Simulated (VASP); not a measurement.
# TiRu (Pm-3m) in VASP: single point with PBE

Aim: the single point of TiRu with PBE.

Everything below comes from runs of VASP 6.6.1. Logs are shortened: lines on timing, memory, paths and dates and some standing lists are left out, and cuts for length are marked.

## (1) The structure

The structure is cubic, space group Pm-3m (No. 221). Conventional cell: a = 3.067 Å, b = 3.067 Å, c = 3.067 Å, α = 90.00°, β = 90.00°, γ = 90.00°. Ti (site symmetry m-3m) is surrounded by 8 Ru at 2.66 Å. Ru (site symmetry m-3m) has 8 Ti at 2.66 Å as nearest neighbours.

## (2) Single point, PBE, non-collinear spin, zero start, spin-orbit coupling

Contents of INCAR:

```
SYSTEM = TiRu
PREC = Accurate
ENCUT = 520
EDIFF = 1E-7
ISMEAR = -1
SIGMA = 0.08
LREAL = .False.
LASPH = .True.
NELM = 150
ALGO = Normal
ISIF = 2
LWAVE = .False.
LCHARG = .False.
MAGMOM = 0 0 0 0 0 0
LORBIT = 11
LSORBIT = .True.
GGA_COMPAT = .False.
LORBMOM = .True.
LMAXMIX = 4
GGA = PE
NBANDS = 38
```

Contents of KPOINTS:

```
Automatic mesh
0
Gamma
  13 13 13
  0 0 0
```

Contents of POSCAR:

```
TiRu
1.0
    3.0670000000      0.0000000000      0.0000000000
    0.0000000000      3.0670000000      0.0000000000
    0.0000000000      0.0000000000      3.0670000000
Ti Ru
1 1
Direct
    0.5000000000      0.5000000000      0.5000000000
    0.0000000000      0.0000000000      0.0000000000
```

Potentials or basis: VASP PAW PBE potentials, release 64 (Ti_sv, Ru_pv).

Started as:

```
> cat potpaw_PBE.64/Ti_sv/POTCAR potpaw_PBE.64/Ru_pv/POTCAR > POTCAR
> mpirun -np 1 vasp_ncl > vasp.out
```

OUTCAR:

```text
SYSTEM = TiRu
   PREC = Accurate
   ENCUT = 520
   EDIFF = 1E-7
   ISMEAR = -1
   LREAL = .False.
   LASPH = .True.
   NELM = 150
   ISIF = 2
   LORBIT = 11
   LSORBIT = .True.
   GGA = PE

 ion  position               nearest neighbor table
   1  0.500  0.500  0.500-   2 2.66   2 2.66   2 2.66   2 2.66   2 2.66   2 2.66   2 2.66   2 2.66

   2  0.000  0.000  0.000-   1 2.66   1 2.66   1 2.66   1 2.66   1 2.66   1 2.66   1 2.66   1 2.66

  LATTYP: Found a simple cubic cell.
 ALAT       =     3.0670000000

  Lattice vectors:

 A1 = (   3.0670000000,   0.0000000000,   0.0000000000)
 A2 = (   0.0000000000,   3.0670000000,   0.0000000000)
 A3 = (   0.0000000000,   0.0000000000,   3.0670000000)

Analysis of symmetry for initial positions (statically):
=====================================================================
 Subroutine PRICEL returns:
 Original cell was already a primitive cell.

 Routine SETGRP: Setting up the symmetry group for a
 simple cubic supercell.

 Subroutine GETGRP returns: Found 48 space group operations
 (whereof 48 operations were pure point group operations)
 out of a pool of 48 trial point group operations.

The static configuration has the point symmetry O_h .

Analysis of symmetry for dynamics (positions and initial velocities):
=====================================================================
 Subroutine PRICEL returns:
 Original cell was already a primitive cell.

 Routine SETGRP: Setting up the symmetry group for a
 simple cubic supercell.

 Subroutine GETGRP returns: Found 48 space group operations
 (whereof 48 operations were pure point group operations)
 out of a pool of 48 trial point group operations.

The dynamic configuration has the point symmetry O_h .

Analysis of structural, dynamic, and magnetic symmetry:
=====================================================================
 Subroutine PRICEL returns:
 Original cell was already a primitive cell.

 Routine SETGRP: Setting up the symmetry group for a
 simple cubic supercell.

 Subroutine GETGRP returns: Found 48 space group operations
 (whereof 48 operations were pure point group operations)
 out of a pool of 48 trial point group operations.

The overall configuration has the point symmetry O_h .

 Subroutine INISYM returns: Found 48 space group operations
 (whereof 48 operations are pure point group operations),
 and found     1 'primitive' translations

----------------------------------------------------------------------------------------

                                     Primitive cell

  volume of cell :      28.8497

  direct lattice vectors                    reciprocal lattice vectors
     3.067000000  0.000000000  0.000000000     0.326051516  0.000000000  0.000000000
     0.000000000  3.067000000  0.000000000     0.000000000  0.326051516  0.000000000
     0.000000000  0.000000000  3.067000000     0.000000000  0.000000000  0.326051516

  length of vectors
     3.067000000  3.067000000  3.067000000     0.326051516  0.326051516  0.326051516

  position of ions in fractional coordinates (direct lattice)
     0.500000000  0.500000000  0.500000000
     0.000000000  0.000000000  0.000000000

  ion indices of the primitive-cell ions
   primitive index   ion index
                 1           1
                 2           2

----------------------------------------------------------------------------------------

 KPOINTS: Automatic mesh

Automatic generation of k-mesh.
 Grid dimensions read from file:
 generate k-points for:   13   13   13

 Generating k-lattice:

  Cartesian coordinates                     Fractional coordinates (reciprocal lattice)
     0.025080886  0.000000000  0.000000000     0.076923077  0.000000000  0.000000000
     0.000000000  0.025080886  0.000000000     0.000000000  0.076923077  0.000000000
     0.000000000  0.000000000  0.025080886     0.000000000  0.000000000  0.076923077
[... 99 lines left out ...]

 Free energy of the ion-electron system (eV)
  ---------------------------------------------------
  ext. energy  EPLUGINS =         0.00000000
  ---------------------------------------------------
  free energy    TOTEN  =       -18.70634431 eV

  energy without entropy =      -18.69382036  energy(sigma->0) =      -18.70008234

 E-fermi :  11.2981     XC(G=0): -13.0843

 val. band max:       11.2974157742   @ k =   0.4615   0.4615   0.0769
 cond. band min:      11.3509467706   @ k =   0.4615   0.4615   0.0000
 fundamental gap:      0.0535309964
 Fermi energy:        11.2980893006

 k-point     1 :       0.0000    0.0000    0.0000
  band No.  band energies     occupation
      1     -45.9354      1.00000
      2     -45.9354      1.00000
      3     -33.6244      1.00000
      4     -33.6244      1.00000
      5     -30.3371      1.00000
      6     -30.3371      1.00000
[... 973 lines left out ...]
     37      15.9518      0.00000
     38      15.9518      0.00000

 [... further k-points ...]

------------------------ aborting loop because EDIFF is reached ----------------------------------------

  FORCE on cell =-STRESS in cart. coord.  units (eV):
  Direction    XX          YY          ZZ          XY          YZ          ZX
  --------------------------------------------------------------------------------------
  -------------------------------------------------------------------------------------
  Total        0.5340298      0.5340298      0.5340298      0.0000000      0.0000000     -0.0000000
  in kB       29.6575155     29.6575155     29.6575155      0.0000000      0.0000000     -0.0000000
  external PRESSURE =      29.6575155 kB  Pullay stress =       0.0000000 kB

 VOLUME and BASIS-vectors are now :
 -----------------------------------------------------------------------------
  energy-cutoff  :      520.00
  volume of cell :       28.85
      direct lattice vectors                 reciprocal lattice vectors
     3.067000000  0.000000000  0.000000000     0.326051516  0.000000000  0.000000000
     0.000000000  3.067000000  0.000000000     0.000000000  0.326051516  0.000000000
     0.000000000  0.000000000  3.067000000     0.000000000  0.000000000  0.326051516

 POSITION                                       TOTAL-FORCE (eV/Angst)
 -----------------------------------------------------------------------------------
      1.53350      1.53350      1.53350         0.000000      0.000000      0.000000
      0.00000      0.00000      0.00000         0.000000      0.000000      0.000000
 -----------------------------------------------------------------------------------
    total drift:                                0.000000     -0.000000     -0.000000

  FREE ENERGIE OF THE ION-ELECTRON SYSTEM (eV)
  ---------------------------------------------------
  free  energy   TOTEN  =       -18.7063443089 eV

  energy  without entropy=      -18.6938203635  energy(sigma->0) =      -18.70008234

 orbital moment (x)

 # of ion     p       d       tot
 ----------------------------------------
  1         0.000  -0.000  -0.000
  2         0.000  -0.000  -0.000
 ----------------------------------------
            0.000  -0.000  -0.000

 orbital moment (y)

 # of ion     p       d       tot
 ----------------------------------------
  1         0.000   0.000   0.000
  2         0.000  -0.000  -0.000
 ----------------------------------------
            0.000  -0.000  -0.000

 orbital moment (z)

 # of ion     p       d       tot
 ----------------------------------------
  1         0.000  -0.000  -0.000
  2         0.000   0.000   0.000
 ----------------------------------------
            0.000  -0.000  -0.000

 Spin-Orbit-Coupling matrix elements

 Ion:    1  E_soc:     -0.0118460
 l=   1
     0.0000000    -0.0017506    -0.0017506
    -0.0017506     0.0000000    -0.0017506
    -0.0017506    -0.0017506     0.0000000
 l=   2
     0.0000000    -0.0000803     0.0000000    -0.0000803    -0.0001434
    -0.0000803     0.0000000    -0.0001076    -0.0000803    -0.0000359
     0.0000000    -0.0001076     0.0000000    -0.0001076     0.0000000
    -0.0000803    -0.0000803    -0.0001076     0.0000000    -0.0000359
    -0.0001434    -0.0000359     0.0000000    -0.0000359     0.0000000
 l=   3
     0.0000000     0.0000000     0.0000000     0.0000000     0.0000000     0.0000000     0.0000000
     0.0000000     0.0000000     0.0000000     0.0000000     0.0000000     0.0000000     0.0000000
     0.0000000     0.0000000     0.0000000     0.0000000     0.0000000     0.0000000     0.0000000
     0.0000000     0.0000000     0.0000000     0.0000000     0.0000000     0.0000000     0.0000000
     0.0000000     0.0000000     0.0000000     0.0000000     0.0000000     0.0000000     0.0000000
     0.0000000     0.0000000     0.0000000     0.0000000     0.0000000     0.0000000     0.0000000
     0.0000000     0.0000000     0.0000000     0.0000000     0.0000000     0.0000000     0.0000000

 Ion:    2  E_soc:     -0.2638065
 l=   1
     0.0000000    -0.0366706    -0.0366706
    -0.0366706     0.0000000    -0.0366706
    -0.0366706    -0.0366706     0.0000000
 l=   2
     0.0000000    -0.0012251     0.0000000    -0.0012251    -0.0060720
    -0.0012251     0.0000000    -0.0045540    -0.0012251    -0.0015180
     0.0000000    -0.0045540     0.0000000    -0.0045540     0.0000000
    -0.0012251    -0.0012251    -0.0045540     0.0000000    -0.0015180
    -0.0060720    -0.0015180     0.0000000    -0.0015180     0.0000000
 l=   3
     0.0000000     0.0000000     0.0000000     0.0000000     0.0000000     0.0000000     0.0000000
     0.0000000     0.0000000     0.0000000     0.0000000     0.0000000     0.0000000     0.0000000
     0.0000000     0.0000000     0.0000000     0.0000000     0.0000000     0.0000000     0.0000000
     0.0000000     0.0000000     0.0000000     0.0000000     0.0000000     0.0000000     0.0000000
     0.0000000     0.0000000     0.0000000     0.0000000     0.0000000     0.0000000     0.0000000
     0.0000000     0.0000000     0.0000000     0.0000000     0.0000000     0.0000000     0.0000000
     0.0000000     0.0000000     0.0000000     0.0000000     0.0000000     0.0000000     0.0000000

 total charge

# of ion       s       p       d       tot
------------------------------------------
    1        2.258   6.202   1.863  10.323
    2        0.403   6.261   6.060  12.724
--------------------------------------------------
tot          2.661  12.463   7.923  23.047

 magnetization (x)

# of ion       s       p       d       tot
------------------------------------------
    1       -0.000  -0.000  -0.000  -0.000
    2       -0.000  -0.000   0.000  -0.000
--------------------------------------------------
tot         -0.000  -0.000  -0.000  -0.000

 magnetization (y)

# of ion       s       p       d       tot
------------------------------------------
    1       -0.000   0.000   0.000   0.000
    2       -0.000  -0.000   0.000  -0.000
--------------------------------------------------
tot         -0.000   0.000   0.000  -0.000

 magnetization (z)

# of ion       s       p       d       tot
------------------------------------------
    1       -0.000   0.000  -0.000  -0.000
    2       -0.000  -0.000  -0.000  -0.000
--------------------------------------------------
tot         -0.000   0.000  -0.000  -0.000
```

It took 2 min on 1 thread of AMD EPYC 9R45 (Zen 5), shared host; peak memory 0.26 GiB.

What came out:

- Free energy: -18.7063 eV
- Pressure: 3.0 GPa
- Net moment: 0.00 μB per cell
- Valence electrons inside the program's atomic spheres: Ti 10.32; Ru 12.72

Moments on the atoms (μB; x, y, z):
```
Ti  0.00 0.00 0.00
Ru  0.00 0.00 0.00
```
